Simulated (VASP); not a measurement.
# Si (R-3) in VASP: single point with r2SCAN

Aim: the single point of Si with r2SCAN.

Everything below comes from runs of VASP 6.6.1. Logs are shortened: lines on timing, memory, paths and dates and some standing lists are left out, and cuts for length are marked.

## (1) The cell of the first run

Symmetry: R-3, No. 148, trigonal system. The conventional cell has a = 9.426 Å, b = 9.426 Å, c = 5.652 Å, α = 90.00°, β = 90.00°, γ = 120.00°. Within 3.1 Å of Si (site symmetry 1) lie 4 Si at 2.34 to 2.38 Å. Within 3.1 Å of Si (site symmetry 3) lie 4 Si at 2.38 to 2.41 Å.

## (2) Single point, r2SCAN

POSCAR

```
Si
1.0
    4.7132352766      2.7211876557      1.8839989006
   -4.7132352766      2.7211876557      1.8839989006
    0.0000000000     -5.4423753114      1.8839989006
Si
8
Direct
    0.0171024200      0.7149106100      0.5187605000
    0.9828975800      0.2850893900      0.4812395000
    0.7128451500      0.7128451500      0.7128451500
    0.2850893900      0.4812395000      0.9828975800
    0.4812395000      0.9828975800      0.2850893900
    0.7149106100      0.5187605000      0.0171024200
    0.2871548500      0.2871548500      0.2871548500
    0.5187605000      0.0171024200      0.7149106100
```

INCAR.step1

```
PREC = Accurate ; ENCUT = 520
ISMEAR = 0 ; SIGMA = 0.1
LREAL = False ; LASPH = True
NELM = 100 ; NBANDS = 26
GGA = PE ; ALGO = Normal
EDIFF = 1E-4 ; LWAVE = True
LCHARG = False
```

INCAR.step2

```
PREC = Accurate ; ENCUT = 520
EDIFF = 1E-6 ; ISMEAR = 0
SIGMA = 0.1 ; LREAL = False
LASPH = True ; NELM = 100
ALGO = Normal ; ISIF = 2
LWAVE = False ; LCHARG = False
METAGGA = R2SCAN ; LMIXTAU = True
NBANDS = 26 ; ISTART = 1
```

KPOINTS

```
Automatic mesh
0
Gamma
  6 6 6
```

Potentials or basis: VASP PAW PBE potentials, release 64 (Si).

Started as:

```bash
cat potpaw_PBE.64/Si/POTCAR > POTCAR
cp INCAR.step1 INCAR
mpirun -np 1 vasp_std > vasp.out
cp INCAR.step2 INCAR
mpirun -np 1 vasp_std > vasp.out
```

OUTCAR:

```text
PREC = Accurate
   ENCUT = 520
   EDIFF = 1E-6
   ISMEAR = 0
   LREAL = False
   LASPH = True
   NELM = 100
   ISIF = 2
   METAGGA = R2SCAN
   ISTART = 1

 ion  position               nearest neighbor table
   1  0.017  0.715  0.519-   2 2.34   3 2.38   8 2.38   6 2.38
   2  0.983  0.285  0.481-   1 2.34   7 2.38   5 2.38   4 2.38
   3  0.713  0.713  0.713-   8 2.38   1 2.38   6 2.38   7 2.41
   4  0.285  0.481  0.983-   6 2.34   7 2.38   5 2.38   2 2.38
   5  0.481  0.983  0.285-   8 2.34   7 2.38   4 2.38   2 2.38
   6  0.715  0.519  0.017-   4 2.34   3 2.38   8 2.38   1 2.38
   7  0.287  0.287  0.287-   5 2.38   2 2.38   4 2.38   3 2.41
   8  0.519  0.017  0.715-   5 2.34   3 2.38   6 2.38   1 2.38

  LATTYP: Found a trigonal (rhomboedric) cell.
 ALAT       =     5.7592448192
 COS(alpha) =    -0.3394828395

  Lattice vectors:

 A1 = (   4.7132352766,   2.7211876557,   1.8839989006)
 A2 = (  -4.7132352766,   2.7211876557,   1.8839989006)
 A3 = (   0.0000000000,  -5.4423753114,   1.8839989006)

Analysis of symmetry for initial positions (statically):
=====================================================================
 Subroutine PRICEL returns:
 Original cell was already a primitive cell.

 Routine SETGRP: Setting up the symmetry group for a
 trigonal (rhombohedral) supercell.

 Subroutine GETGRP returns: Found  6 space group operations
 (whereof  6 operations were pure point group operations)
 out of a pool of 12 trial point group operations.

The static configuration has the point symmetry S_6 .

Analysis of symmetry for dynamics (positions and initial velocities):
=====================================================================
 Subroutine PRICEL returns:
 Original cell was already a primitive cell.

 Routine SETGRP: Setting up the symmetry group for a
 trigonal (rhombohedral) supercell.

 Subroutine GETGRP returns: Found  6 space group operations
 (whereof  6 operations were pure point group operations)
 out of a pool of 12 trial point group operations.

The dynamic configuration has the point symmetry S_6 .

 Subroutine INISYM returns: Found  6 space group operations
 (whereof  6 operations are pure point group operations),
 and found     1 'primitive' translations

----------------------------------------------------------------------------------------

                                     Primitive cell

  volume of cell :     144.9805

  direct lattice vectors                    reciprocal lattice vectors
     4.713235277  2.721187656  1.883998901     0.106084244  0.061247767  0.176928624
    -4.713235277  2.721187656  1.883998901    -0.106084244  0.061247767  0.176928624
     0.000000000 -5.442375311  1.883998901     0.000000000 -0.122495533  0.176928624

  length of vectors
     5.759244819  5.759244819  5.759244819     0.215195013  0.215195013  0.215195013

  position of ions in fractional coordinates (direct lattice)
     0.017102420  0.714910610  0.518760500
     0.982897580  0.285089390  0.481239500
     0.712845150  0.712845150  0.712845150
     0.285089390  0.481239500  0.982897580
     0.481239500  0.982897580  0.285089390
     0.714910610  0.518760500  0.017102420
     0.287154850  0.287154850  0.287154850
     0.518760500  0.017102420  0.714910610

  ion indices of the primitive-cell ions
   primitive index   ion index
                 1           1
                 2           2
                 3           3
                 4           4
                 5           5
                 6           6
                 7           7
                 8           8

----------------------------------------------------------------------------------------

 KPOINTS: Automatic mesh

Automatic generation of k-mesh.
 Grid dimensions read from file:
 generate k-points for:    6    6    6

 Generating k-lattice:

  Cartesian coordinates                     Fractional coordinates (reciprocal lattice)
     0.017680707  0.010207961  0.029488104     0.166666667 -0.000000000  0.000000000
    -0.017680707  0.010207961  0.029488104    -0.000000000  0.166666667  0.000000000
     0.000000000 -0.020415922  0.029488104     0.000000000  0.000000000  0.166666667

  Length of vectors
     0.035865836  0.035865836  0.035865836

  Shift w.r.t. Gamma in fractional coordinates (k-lattice)
     0.000000000  0.000000000  0.000000000

 Subroutine IBZKPT returns following result:
 ===========================================

 Found     40 irreducible k-points:

 Following reciprocal coordinates:
            Coordinates               Weight
  0.000000  0.000000  0.000000      1.000000
  0.166667  0.000000 -0.000000      6.000000
  0.333333  0.000000 -0.000000      6.000000
  0.500000  0.000000 -0.000000      3.000000
  0.166667  0.166667 -0.000000      6.000000
  0.333333  0.166667 -0.000000      6.000000
[... 16 lines left out ...]
  0.333333  0.333333  0.166667      6.000000
  0.500000  0.333333  0.166667      6.000000
 [... further k-points ...]
   k-points           NKPTS =     40   k-points in BZ     NKDIM =     40   number of bands    NBANDS=     26
   number of dos      NEDOS =    301   number of ions     NIONS =      8
   total plane-waves  NPLWV = 110592
   dimension x,y,z NGX =    48 NGY =   48 NGZ =   48
   dimension x,y,z NGXF=    96 NGYF=   96 NGZF=   96
   ions per type =               8
   NGX,Y,Z   is equivalent  to a cutoff of  13.86, 13.86, 13.86 a.u.
   NGXF,Y,Z  is equivalent  to a cutoff of  27.71, 27.71, 27.71 a.u.
 SYSTEM =  unknown system
   PREC   = accura    normal or accurate (medium, high low for compatibility)
   ISTART =      1    job   : 0-new  1-cont  2-samecut
   ICHARG =      0    charge: 1-file 2-atom 10-const
   ISPIN  =      1    spin polarized calculation?
   LNONCOLLINEAR =      F non collinear calculations
   LSORBIT =      F    spin-orbit coupling
   LASPH  =      T    aspherical Exc in radial PAW
   ENCUT  =  520.0 eV  38.22 Ry    6.18 a.u.  10.71 10.71 10.71*2*pi/ulx,y,z
   NELM   =    100;   NELMIN=  2; NELMDL=  0     # of ELM steps
   EDIFF  = 0.1E-05   stopping-criterion for ELM
   LREAL  =      F    real-space projection
   EDIFFG = 0.1E-04   stopping-criterion for IOM
   NSW    =      0    number of steps for IOM
   IBRION =     -1    ionic relax: 0-MD 1-quasi-New 2-CG
   NFREE  =      0    steps in history (QN), initial steepest desc. (CG)
   ISIF   =      2    stress and relaxation
   ISYM   =      2    0-nonsym 1-usesym 2-fastsym
   POTIM  = 0.5000    time-step for ionic-motion
   TEBEG  =    0.0;   TEEND  =   0.0 temperature during run
   PSTRESS=    0.0 pullay stress
   NELECT =      32.0000    total number of electrons
   NUPDOWN=      -1.0000    fix difference up-down
   EMIN   =  10.00;   EMAX   =-10.00  energy-range for DOS
   EFERMI =   0.00;   METHOD = LEGACY
   ISMEAR =     0;   SIGMA  =   0.10  broadening in eV -4-tet -1-fermi 0-gaus
   EFERMI_NEDOS =   21; number of points for ismear=-14 and -15
   IALGO  =     38    algorithm
   IMIX   =      4    mixing-type and parameters
     AMIX     =   0.40;   BMIX     =  1.00
     AMIX_MAG =   1.60;   BMIX_MAG =  1.00
  volume/ion in A,a.u.               =      18.12       122.30
  Fermi-wavevector in a.u.,A,eV,Ry     =   0.989361  1.869622 13.317874  0.978836
  Thomas-Fermi vector in A             =   2.120955
   LORBIT       =      0    0 simple, 1 ext, 2 COOP (PROOUT), +10 PAW based schemes
   METAGGA = R2SCAN    functional components
   LHFCALC =     F    Hartree Fock is set to
   AEXX    =    0.0000 exact exchange contribution
   IVDW    =     0    specifies the selected vdW correction
   LEPSILON=     F    determine dielectric tensor
   LRPA    =     F    only Hartree local field effects (RPA)
 non-spin polarized calculation
 Gauss-broadening in eV      SIGMA  =   0.10
  energy-cutoff  :      520.00
  volume of cell :      144.98
 maximum number of plane-waves:      3931
 NGX is ok and might be reduce to    48
   NGX = 21   NGY = 21   NGZ = 21

 number of electron      31.9999999 magnetization

 Free energy of the ion-electron system (eV)
  ---------------------------------------------------
  ext. energy  EPLUGINS =         0.00000000
  ---------------------------------------------------
  free energy    TOTEN  =       -68.61161584 eV

  energy without entropy =      -68.61035213  energy(sigma->0) =      -68.61098398

 E-fermi :   7.1746     XC(G=0): -10.4407

 val. band max:        6.8329362218   @ k =   0.5000   0.5000   0.3333
 cond. band min:       7.1901056269   @ k =   0.5000   0.0000  -0.0000
 fundamental gap:      0.3571694051
 Fermi energy:         7.1745568134

 k-point     1 :       0.0000    0.0000    0.0000
  band No.  band energies     occupation
      1      -6.2559      2.00000
      2      -1.5965      2.00000
      3      -1.1983      2.00000
      4      -1.1983      2.00000
      5      -0.9363      2.00000
      6       0.3112      2.00000
[... 18 lines left out ...]
     25      12.6047      0.00000
     26      13.2158      0.00000

 k-point     2 :       0.1667    0.0000   -0.0000
  band No.  band energies     occupation
      1      -6.0809      2.00000
      2      -2.1228      2.00000
      3      -1.7612      2.00000
      4      -1.3303      2.00000
      5      -1.0532      2.00000
      6       0.1858      2.00000
[... 18 lines left out ...]
     25      12.4979      0.00000
     26      12.6171      0.00000

 k-point     3 :       0.3333    0.0000   -0.0000
  band No.  band energies     occupation
      1      -5.5756      2.00000
      2      -3.3665      2.00000
      3      -2.1477      2.00000
      4      -1.6391      2.00000
      5      -1.2034      2.00000
      6      -0.1085      2.00000
[... 572 lines left out ...]
 k-point    23 :       0.3333    0.3333    0.1667
  band No.  band energies     occupation
      1      -4.4900      2.00000
      2      -4.2952      2.00000
      3      -3.4898      2.00000
      4      -2.6733      2.00000
      5       0.5966      2.00000
      6       0.8785      2.00000
[... 18 lines left out ...]
     25      11.8057      0.00000
     26      12.2735      0.00000

 k-point    24 :       0.5000    0.3333    0.1667
  band No.  band energies     occupation
      1      -5.0282      2.00000
      2      -4.0152      2.00000
      3      -3.0757      2.00000
      4      -1.9459      2.00000
      5      -0.2344      2.00000
      6       0.1128      2.00000
[... 18 lines left out ...]
     25      11.9833      0.00000
     26      12.8007      0.00000

 [... further k-points ...]

------------------------ aborting loop because EDIFF is reached ----------------------------------------

  FORCE on cell =-STRESS in cart. coord.  units (eV):
  Direction    XX          YY          ZZ          XY          YZ          ZX
  --------------------------------------------------------------------------------------
  -------------------------------------------------------------------------------------
  Total       -0.0404321     -0.0404321      0.1842214      0.0000002      0.0000000      0.0000000
  in kB       -0.4468144     -0.4468144      2.0358280      0.0000026      0.0000000      0.0000000
  external PRESSURE =       0.3807331 kB  Pullay stress =       0.0000000 kB

 VOLUME and BASIS-vectors are now :
 -----------------------------------------------------------------------------
  energy-cutoff  :      520.00
  volume of cell :      144.98
      direct lattice vectors                 reciprocal lattice vectors
     4.713235277  2.721187656  1.883998901     0.106084244  0.061247767  0.176928624
    -4.713235277  2.721187656  1.883998901    -0.106084244  0.061247767  0.176928624
     0.000000000 -5.442375311  1.883998901     0.000000000 -0.122495533  0.176928624

 POSITION                                       TOTAL-FORCE (eV/Angst)
 -----------------------------------------------------------------------------------
     -3.28893     -0.83134      2.35646        -0.002758      0.003311     -0.011636
      3.28893      0.83134      3.29554         0.002758     -0.003311      0.011636
      0.00000      0.00000      4.02900         0.000000      0.000000      0.005658
     -0.92450     -3.26397      3.29554        -0.004246     -0.000733      0.011636
     -2.36443      2.43263      3.29554         0.001488      0.004044      0.011636
      0.92450      3.26397      2.35646         0.004246      0.000733     -0.011636
      0.00000      0.00000      1.62300         0.000000      0.000000     -0.005658
      2.36443     -2.43263      2.35646        -0.001488     -0.004044     -0.011636
 -----------------------------------------------------------------------------------
    total drift:                               -0.000000     -0.000000      0.000000

  FREE ENERGIE OF THE ION-ELECTRON SYSTEM (eV)
  ---------------------------------------------------
  free  energy   TOTEN  =       -68.6116158380 eV

  energy  without entropy=      -68.6103521255  energy(sigma->0) =      -68.61098398
```

It took 21 min on 1 thread of AMD EPYC 7R13, shared host; peak memory 0.37 GiB.

What came out:

```
Free energy            : -68.6116 eV
Pressure               : 0.0 GPa
Largest force          : 0.012 eV/Å
Band gap on the k mesh : zero (band 16 reaches 7.20 eV, above the bottom of band 17 at 7.19 eV)
```

Forces in eV/Å, atoms in the order of the input:
```
Si  -0.003  0.003 -0.012
Si   0.003 -0.003  0.012
Si   0.000  0.000  0.006
Si  -0.004 -0.001  0.012
Si   0.001  0.004  0.012
Si   0.004  0.001 -0.012
Si   0.000  0.000 -0.006
Si  -0.001 -0.004 -0.012
```

Levels at points of the mesh, in eV from the Fermi level:
```
           k point  band 12  band 13  band 14  band 15  band 16  band 17  band 18  band 19  band 20  band 21
(0.00, 0.00, 0.00)    -4.25    -4.25    -1.54    -1.54    -0.98     1.93     2.18     2.18     4.22     4.22
(0.50, 0.00, 0.00)    -2.69    -2.02    -1.87    -1.57    -1.23     0.02     1.05     2.19     2.33     2.42
(0.50, 0.50, 0.00)    -2.79    -2.51    -2.04    -1.85    -1.40     0.54     1.01     1.49     2.24     2.33
(0.50, 0.50, 0.50)    -3.16    -2.53    -2.16     0.02     0.02     1.76     2.57     2.92     2.92     3.07
```

Caveat: the PAW data sets were made with another functional, which shifts forces and pressure a little.
